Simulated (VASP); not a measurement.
# Zr6SnO16 (a cell with a defect) in VASP: notebook

The runs below take Zr6SnO16 (a cell with a defect) through single point, with PBE.

Everything below comes from runs of VASP 6.6.1. Logs are shortened: lines on timing, memory, paths and dates and some standing lists are left out, and cuts for length are marked.

### 1 The cell of the first run

The cell holds a defect, 23 atoms: a = 7.358 Å, b = 7.358 Å, c = 7.358 Å, α = 121.05°, β = 121.05°, γ = 88.20°.

### 2 Single point, PBE

File INCAR:

```
SYSTEM = Zr6SnO16
PREC     = Accurate       ! precision mode
ENCUT    = 520            ! plane-wave cutoff, eV
EDIFF    = 1E-6           ! SCF threshold, eV
ISMEAR   = -1             ! smearing method
SIGMA    = 0.01           ! smearing width, eV
LREAL    = .False.        ! projectors in reciprocal space
LASPH    = .True.         ! aspherical terms in the spheres
NELM     = 120            ! most SCF steps
ALGO     = Normal         ! electronic algorithm
ISIF     = 2              ! what is computed and relaxed
LWAVE    = .False.        ! write WAVECAR
LCHARG   = .True.         ! write CHGCAR
GGA      = PE             ! functional
LELF     = .True.         ! ELF
LVHAR    = .True.       
NELECT   = 186.0        
NBANDS   = 108            ! bands
GGA_COMPAT= .False.
```

File KPOINTS:

```
regular mesh
0
Gamma
  1 1 1
  0 0 0
```

File POSCAR:

```
Zr6SnO16
1.0
   -3.6208091400      3.6208091400      5.2841687500
    3.6208091400     -3.6208091400      5.2841687500
    3.6208091400      3.6208091400     -5.2841687500
Zr Sn O
6 1 16
Direct
    0.0486503879     -0.0115992667     -0.0166080281
    0.0145372338      0.4525692975      0.4886635643
    0.4989464880     -0.0279028781      0.5131156955
    0.5046816256      0.5366735079      0.0568907369
    0.0245720527      0.0067723020      0.5291299336
    0.5155465137      0.0091193785      0.0151170630
   -0.3576932332      0.5814583124     -0.2645802258
    0.2861861920      0.1605294721      0.0194467582
    0.3772526238      0.6429248707      0.7399792136
    0.8316193273      0.0747840747      0.6659729654
    0.7773905685      0.7275122145      0.1410027373
    0.1959571894      0.3507586380      0.7451432527
    0.1542438161      0.9824763696      0.2895863768
    0.6724141908      0.3555003587      0.1611909044
    0.7093014627      0.9183490735      0.8545491851
    0.3336377421     -0.0361148321      0.6563365834
    0.4668075900      0.6362095044      0.3433884394
    0.8206156844      0.1542521986      0.3506009157
    0.9217409303      0.6015611155      0.7768945811
    0.0621587401      0.3067923195      0.2187976415
    0.0002339300      0.7668320557      0.5974610692
    0.5601985688      0.3177203088      0.7176427698
    0.4224630717      0.8805895390      0.1588654573
```

Potentials or basis: VASP PAW PBE potentials, release 64 (Zr_sv, Sn_d, O).

Launch:

```console
$ cat potpaw_PBE.64/Zr_sv/POTCAR potpaw_PBE.64/Sn_d/POTCAR potpaw_PBE.64/O/POTCAR > POTCAR
$ mpirun -np 1 vasp_gam > vasp.out
```

OUTCAR:

```text
SYSTEM = Zr6SnO16
   PREC = Accurate
   ENCUT = 520
   EDIFF = 1E-6
   ISMEAR = -1
   LREAL = .False.
   LASPH = .True.
   NELM = 120
   ISIF = 2
   GGA = PE
   NELECT = 186.0

 ion  position               nearest neighbor table
   1  0.049  0.988  0.983-  13 1.99   8 2.01  20 2.04  15 2.13  21 2.25  19 2.35  10 2.46  23 2.67
                             7 3.25   6 3.32   5 3.33   2 3.63   3 3.65   2 3.66   3 3.68
   2  0.015  0.453  0.489-  20 1.93  21 2.04  18 2.07  12 2.17  14 2.18   9 2.23  19 2.28   5 3.44
                             6 3.48   4 3.58   1 3.63   1 3.66   4 3.76
   3  0.499  0.972  0.513-  16 2.00  10 2.06  23 2.07  17 2.07  22 2.09  13 2.23  15 2.42   4 3.25
                             6 3.50   5 3.55   1 3.65   1 3.68   5 3.82   6 3.87
   4  0.505  0.537  0.057-  14 1.97  12 1.97  17 2.01  11 2.09  23 2.40  22 2.42   9 2.55   7 3.17
                             3 3.25   2 3.58   6 3.65   5 3.66   5 3.72   6 3.73   2 3.76
   5  0.025  0.007  0.529-  10 2.05  16 2.05  21 2.10  18 2.12  12 2.12  11 2.12  13 2.33   8 2.60
                             1 3.33   2 3.44   6 3.53   3 3.55   4 3.66   6 3.71   4 3.72   3 3.82
   6  0.516  0.009  0.015-  18 2.00   8 2.00  23 2.07  16 2.09  15 2.18   9 2.19  14 2.25   7 3.18
                             1 3.32   2 3.48   3 3.50   5 3.53   4 3.65   5 3.71   4 3.73   3 3.87
   7  0.642  0.581  0.735-  19 1.92  22 1.97   9 2.00  15 2.13  11 2.18  17 2.73   4 3.17   6 3.18
                             1 3.25
   8  0.286  0.161  0.019-   6 2.00   1 2.01   5 2.60
   9  0.377  0.643  0.740-   7 2.00   6 2.19   2 2.23   4 2.55
  10  0.832  0.075  0.666-   5 2.05   3 2.06   1 2.46
  11  0.777  0.728  0.141-   4 2.09   5 2.12   7 2.18
  12  0.196  0.351  0.745-   4 1.97   5 2.12   2 2.17
  13  0.154  0.982  0.290-   1 1.99   3 2.23   5 2.33
  14  0.672  0.356  0.161-   4 1.97   2 2.18   6 2.25
  15  0.709  0.918  0.855-   1 2.13   7 2.13   6 2.18   3 2.42
  16  0.334  0.964  0.656-   3 2.00   5 2.05   6 2.09
  17  0.467  0.636  0.343-   4 2.01   3 2.07   7 2.73
  18  0.821  0.154  0.351-   6 2.00   2 2.07   5 2.12
  19  0.922  0.602  0.777-   7 1.92   2 2.28   1 2.35
  20  0.062  0.307  0.219-   2 1.93   1 2.04
  21  0.000  0.767  0.597-   2 2.04   5 2.10   1 2.25
  22  0.560  0.318  0.718-   7 1.97   3 2.09   4 2.42
  23  0.422  0.881  0.159-   3 2.07   6 2.07   4 2.40   1 2.67

  LATTYP: Found a body centered tetragonal cell.
 ALAT       =     7.2416182800
 C/A-ratio  =     1.4593889227

  Lattice vectors:

 A1 = (  -3.6208091400,   3.6208091400,   5.2841687500)
 A2 = (   3.6208091400,  -3.6208091400,   5.2841687500)
 A3 = (   3.6208091400,   3.6208091400,  -5.2841687500)

Analysis of symmetry for initial positions (statically):
=====================================================================
 Subroutine PRICEL returns:
 Original cell was already a primitive cell.

 Routine SETGRP: Setting up the symmetry group for a
 body centered tetragonal supercell.

 Subroutine GETGRP returns: Found  1 space group operations
 (whereof  1 operations were pure point group operations)
 out of a pool of 16 trial point group operations.

The static configuration has the point symmetry C_1 .

Analysis of symmetry for dynamics (positions and initial velocities):
=====================================================================
 Subroutine PRICEL returns:
 Original cell was already a primitive cell.

 Routine SETGRP: Setting up the symmetry group for a
 body centered tetragonal supercell.

 Subroutine GETGRP returns: Found  1 space group operations
 (whereof  1 operations were pure point group operations)
 out of a pool of 16 trial point group operations.

The dynamic configuration has the point symmetry C_1 .

 Subroutine INISYM returns: Found  1 space group operations
 (whereof  1 operations are pure point group operations),
 and found     1 'primitive' translations

----------------------------------------------------------------------------------------

                                     Primitive cell

  volume of cell :     277.1073

  direct lattice vectors                    reciprocal lattice vectors
    -3.620809140  3.620809140  5.284168750     0.000000000  0.138090681  0.094622262
     3.620809140 -3.620809140  5.284168750     0.138090681  0.000000000  0.094622262
     3.620809140  3.620809140 -5.284168750     0.138090681  0.138090681  0.000000000

  length of vectors
     7.358189793  7.358189793  7.358189793     0.167398951  0.167398951  0.195289714

  position of ions in fractional coordinates (direct lattice)
     0.048650388  0.988400733  0.983391972
     0.014537234  0.452569297  0.488663564
     0.498946488  0.972097122  0.513115695
     0.504681626  0.536673508  0.056890737
     0.024572053  0.006772302  0.529129934
     0.515546514  0.009119379  0.015117063
[... 15 lines left out ...]
     0.560198569  0.317720309  0.717642770
     0.422463072  0.880589539  0.158865457

  ion indices of the primitive-cell ions
   primitive index   ion index
                 1           1
                 2           2
                 3           3
                 4           4
                 5           5
                 6           6
[... 15 lines left out ...]
                22          22
                23          23

----------------------------------------------------------------------------------------

 KPOINTS: regular mesh

Automatic generation of k-mesh.
 Grid dimensions read from file:
 generate k-points for:    1    1    1

 Generating k-lattice:

  Cartesian coordinates                     Fractional coordinates (reciprocal lattice)
     0.000000000  0.138090681  0.094622262     1.000000000  0.000000000  0.000000000
     0.138090681  0.000000000  0.094622262     0.000000000  1.000000000  0.000000000
     0.138090681  0.138090681  0.000000000     0.000000000  0.000000000  1.000000000

  Length of vectors
     0.167398951  0.167398951  0.195289714

  Shift w.r.t. Gamma in fractional coordinates (k-lattice)
     0.000000000  0.000000000  0.000000000

 Subroutine IBZKPT returns following result:
 ===========================================

 Found      1 irreducible k-points:

 Following reciprocal coordinates:
            Coordinates               Weight
  0.000000  0.000000  0.000000      1.000000
   k-points           NKPTS =      1   k-points in BZ     NKDIM =      1   number of bands    NBANDS=    108
   number of dos      NEDOS =    301   number of ions     NIONS =     23
   total plane-waves  NPLWV = 175616
   dimension x,y,z NGX =    56 NGY =   56 NGZ =   56
   dimension x,y,z NGXF=   112 NGYF=  112 NGZF=  112
   ions per type =               6   1  16
   NGX,Y,Z   is equivalent  to a cutoff of  12.65, 12.65, 12.65 a.u.
   NGXF,Y,Z  is equivalent  to a cutoff of  25.30, 25.30, 25.30 a.u.
 SYSTEM =  Zr6SnO16
   PREC   = accura    normal or accurate (medium, high low for compatibility)
   ISTART =      0    job   : 0-new  1-cont  2-samecut
   ICHARG =      2    charge: 1-file 2-atom 10-const
   ISPIN  =      1    spin polarized calculation?
   LNONCOLLINEAR =      F non collinear calculations
   LSORBIT =      F    spin-orbit coupling
   LASPH  =      T    aspherical Exc in radial PAW
   ENCUT  =  520.0 eV  38.22 Ry    6.18 a.u.  13.68 13.68 13.68*2*pi/ulx,y,z
   NELM   =    120;   NELMIN=  2; NELMDL= -5     # of ELM steps
   EDIFF  = 0.1E-05   stopping-criterion for ELM
   LREAL  =      F    real-space projection
   EDIFFG = 0.1E-04   stopping-criterion for IOM
   NSW    =      0    number of steps for IOM
   IBRION =     -1    ionic relax: 0-MD 1-quasi-New 2-CG
   NFREE  =      0    steps in history (QN), initial steepest desc. (CG)
   ISIF   =      2    stress and relaxation
   ISYM   =      2    0-nonsym 1-usesym 2-fastsym
   POTIM  = 0.5000    time-step for ionic-motion
   TEBEG  =    0.0;   TEEND  =   0.0 temperature during run
   PSTRESS=    0.0 pullay stress
   NELECT =     186.0000    total number of electrons
   NUPDOWN=      -1.0000    fix difference up-down
   EMIN   =  10.00;   EMAX   =-10.00  energy-range for DOS
   EFERMI =   0.00;   METHOD = LEGACY
   ISMEAR =    -1;   SIGMA  =   0.01  broadening in eV -4-tet -1-fermi 0-gaus
   EFERMI_NEDOS =   21; number of points for ismear=-14 and -15
   IALGO  =     38    algorithm
   IMIX   =      4    mixing-type and parameters
     AMIX     =   0.40;   BMIX     =  1.00
     AMIX_MAG =   1.60;   BMIX_MAG =  1.00
  volume/ion in A,a.u.               =      12.05        81.30
  Fermi-wavevector in a.u.,A,eV,Ry     =   1.433386  2.708707 27.954469  2.054596
  Thomas-Fermi vector in A             =   2.552910
   LORBIT       =      0    0 simple, 1 ext, 2 COOP (PROOUT), +10 PAW based schemes
   GGA     = PE    functional components
   LHFCALC =     F    Hartree Fock is set to
   AEXX    =    0.0000 exact exchange contribution
   IVDW    =     0    specifies the selected vdW correction
   LEPSILON=     F    determine dielectric tensor
   LRPA    =     F    only Hartree local field effects (RPA)
 non-spin polarized calculation
  energy-cutoff  :      520.00
  volume of cell :      277.11
 maximum number of plane-waves:      3740
 NGX is ok and might be reduce to    54
   NGX = 27   NGY = 27   NGZ = 27

 number of electron     186.0000008 magnetization

 Free energy of the ion-electron system (eV)
  ---------------------------------------------------
  ext. energy  EPLUGINS =         0.00000000
  ---------------------------------------------------
  free energy    TOTEN  =      -172.63684893 eV

  energy without entropy =     -172.63684893  energy(sigma->0) =     -172.63684893

 E-fermi :   5.7122     XC(G=0): -11.1440

 val. band max:        5.3506083690   @ k =   0.0000   0.0000   0.0000
 cond. band min:       7.7224363900   @ k =   0.0000   0.0000   0.0000
 fundamental gap:      2.3718280209
 Fermi energy:         5.7122280048

 k-point     1 :       0.0000    0.0000    0.0000
  band No.  band energies     occupation
      1     -42.4859      2.00000
      2     -42.2636      2.00000
      3     -42.2356      2.00000
      4     -42.1638      2.00000
      5     -42.1489      2.00000
      6     -42.1026      2.00000
[... 97 lines left out ...]
    104      10.7619      0.00000
    105      10.9134      0.00000
 [bands above 105 left out]

------------------------ aborting loop because EDIFF is reached ----------------------------------------

  FORCE on cell =-STRESS in cart. coord.  units (eV):
  Direction    XX          YY          ZZ          XY          YZ          ZX
  --------------------------------------------------------------------------------------
  -------------------------------------------------------------------------------------
  Total       66.0901464     57.4331450     64.7118847     -2.7742321      3.6937412     -1.8304910
  in kB      382.1196408    332.0666382    374.1508152    -16.0400400     21.3564526    -10.5835225
  external PRESSURE =     362.7790314 kB  Pullay stress =       0.0000000 kB

 VOLUME and BASIS-vectors are now :
 -----------------------------------------------------------------------------
  energy-cutoff  :      520.00
  volume of cell :      277.11
      direct lattice vectors                 reciprocal lattice vectors
    -3.620809140  3.620809140  5.284168750     0.000000000  0.138090681  0.094622262
     3.620809140 -3.620809140  5.284168750     0.138090681  0.000000000  0.094622262
     3.620809140  3.620809140 -5.284168750     0.138090681  0.138090681  0.000000000

 POSITION                                       TOTAL-FORCE (eV/Angst)
 -----------------------------------------------------------------------------------
      6.96333      0.15802      0.28354        -0.140407      0.052272     -0.038756
      3.35539      0.18333     -0.11391         0.011710      0.091864     -0.011675
      3.57108      0.14471      5.06185         0.048186      0.031342      0.045360
      0.32183      0.09015      5.20208        -0.035943      0.033268      0.037334
      1.85143      1.98033     -2.63038        -0.049720     -0.005165      0.015041
     -1.77894      1.88841      2.69254         0.026263      0.040115     -0.041374
[... 15 lines left out ...]
      1.72048      3.47642      0.84693        -0.086885     -0.078136      0.163440
      2.23401     -1.08357      6.04608         0.069911     -0.099947     -0.075095
 -----------------------------------------------------------------------------------
    total drift:                                0.000003      0.000079      0.000494

  FREE ENERGIE OF THE ION-ELECTRON SYSTEM (eV)
  ---------------------------------------------------
  free  energy   TOTEN  =      -172.6368489343 eV

  energy  without entropy=     -172.6368489343  energy(sigma->0) =     -172.63684893
```

Run time: 88 s. Hardware: 1 thread of Intel Xeon (Emerald Rapids), shared host; peak memory 0.41 GiB.

What came out:

```
Free energy   : -172.6368 eV
Largest force : 0.457 eV/Å
```

Forces in eV/Å, atoms in the order of the input:
```
Zr  -0.140  0.052 -0.039
Zr   0.012  0.092 -0.012
Zr   0.048  0.031  0.045
Zr  -0.036  0.033  0.037
Zr  -0.050 -0.005  0.015
Zr   0.026  0.040 -0.041
Sn   0.092 -0.395  0.210
O    0.087  0.023  0.058
O    0.142 -0.218 -0.137
O   -0.127  0.124 -0.120
O    0.100 -0.136  0.024
O   -0.046  0.021 -0.046
O    0.035  0.023 -0.142
O   -0.098  0.005  0.082
O   -0.004  0.095 -0.087
O    0.085  0.058  0.064
O    0.016  0.143 -0.014
O    0.153  0.008 -0.061
O   -0.077  0.060  0.049
O   -0.125  0.033 -0.034
O   -0.075  0.091  0.062
O   -0.087 -0.078  0.163
O    0.070 -0.100 -0.075
```

Caveat: the k points lie up to 1.05 Å⁻¹ apart, too coarse for converged energies, forces and pressures; the cell carries a net charge on a neutralising background, which shifts energy and pressure; the cell is charged against a uniform background, so pressure and absolute levels hang on convention; spin-orbit coupling is left out, which moves the levels of the heavy elements.

### 3 Single point, PBE

File INCAR:

```
PREC     = Accurate       # precision mode
ENCUT    = 520            # plane-wave cutoff, eV
EDIFF    = 1E-6           # SCF threshold, eV
ISMEAR   = -1             # smearing method
SIGMA    = 0.01           # smearing width, eV
LREAL    = False          # projectors in reciprocal space
LASPH    = True           # aspherical terms in the spheres
NELM     = 120            # most SCF steps
ALGO     = Normal         # electronic algorithm
ISIF     = 2              # what is computed and relaxed
LWAVE    = False          # write WAVECAR
LCHARG   = False          # write CHGCAR
GGA      = PE             # functional
NELECT   = 186.0        
NBANDS   = 108            # bands
GGA_COMPAT= False
```

File KPOINTS:

```
regular mesh
0
Gamma
  1 1 1
```

File POSCAR:

```
Zr6SnO16
1.0
   -3.6208091400      3.6208091400      5.2841687500
    3.6208091400     -3.6208091400      5.2841687500
    3.6208091400      3.6208091400     -5.2841687500
Zr Sn O
6 1 16
Direct
    0.0341198324      0.0273375086      0.0014233006
    0.0006982864      0.4634485821      0.4904885707
    0.4919443111     -0.0443475577      0.4994014957
    0.5042026791      0.5468287867      0.0664345981
    0.0329379263      0.0203278996      0.5506284432
    0.5241702895     -0.0032597479     -0.0063072919
   -0.2716610919      0.4984271376     -0.1867680604
    0.2778464853      0.1407285151     -0.0029272463
    0.4640199476      0.6326296358      0.7734592992
    0.8298978791      0.1490680136      0.6845458858
    0.8355644213      0.7036541268      0.1838787890
    0.1919480614      0.3685667329      0.7467749322
    0.1934596353      1.0064073456      0.2974270276
    0.6703146604      0.3635608501      0.2078808827
    0.7067089325      0.9562107607      0.8379816176
    0.3059084198     -0.0803928034      0.6222139618
    0.4305314596      0.6287830029      0.3134423705
    0.8467269928      0.1237936929      0.3173700837
    0.9337912273      0.6214185072      0.7978874026
    0.0731420430      0.3544819205      0.2418227435
   -0.0330370164      0.7861072371      0.6106287060
    0.5492395193      0.2869805979      0.7851138765
    0.4760015382      0.8758603665      0.1747174390
```

Potentials or basis: VASP PAW PBE potentials, release 64 (Zr_sv, Sn_d, O).

Launch:

```console
$ cat potpaw_PBE.64/Zr_sv/POTCAR potpaw_PBE.64/Sn_d/POTCAR potpaw_PBE.64/O/POTCAR > POTCAR
$ mpirun -np 1 vasp_gam > vasp.out
```

Wall time 92 s (1 thread of Intel Xeon 8481C, shared host); peak memory 0.41 GiB.

It converged, with:

```
Free energy   : -170.8387 eV
Largest force : 0.103 eV/Å
```

Forces on the atoms (eV/Å):
```
Zr  -0.032 -0.003  0.012
Zr   0.062  0.057  0.005
Zr   0.033 -0.015  0.004
Zr  -0.049  0.024  0.041
Zr  -0.009  0.000  0.003
Zr  -0.009  0.014 -0.012
Sn  -0.096 -0.026  0.029
O    0.016 -0.017  0.024
O    0.014 -0.033 -0.009
O    0.026 -0.011  0.002
O    0.077  0.040  0.003
O   -0.004 -0.030 -0.020
O    0.011  0.038 -0.011
O   -0.007 -0.017 -0.017
O    0.006 -0.022 -0.020
O   -0.023  0.000 -0.001
O    0.014  0.022 -0.071
O    0.004 -0.006  0.009
O   -0.002  0.008  0.087
O   -0.040 -0.021  0.042
O    0.009  0.003 -0.015
O   -0.002  0.012 -0.102
O    0.001 -0.016  0.019
```

Levels at points of the mesh, in eV from the Fermi level:
```csv
k point,band 91,band 92,band 93,band 94,band 95,band 96
"(0.00, 0.00, 0.00)",-0.74,-0.59,-0.39,1.80,3.35,3.83
```

Caveat: the k points lie up to 1.05 Å⁻¹ apart, too coarse for converged energies, forces and pressures; the cell carries a net charge on a neutralising background, which shifts energy and pressure; the cell is charged against a uniform background, so pressure and absolute levels hang on convention; spin-orbit coupling is left out, which moves the levels of the heavy elements.
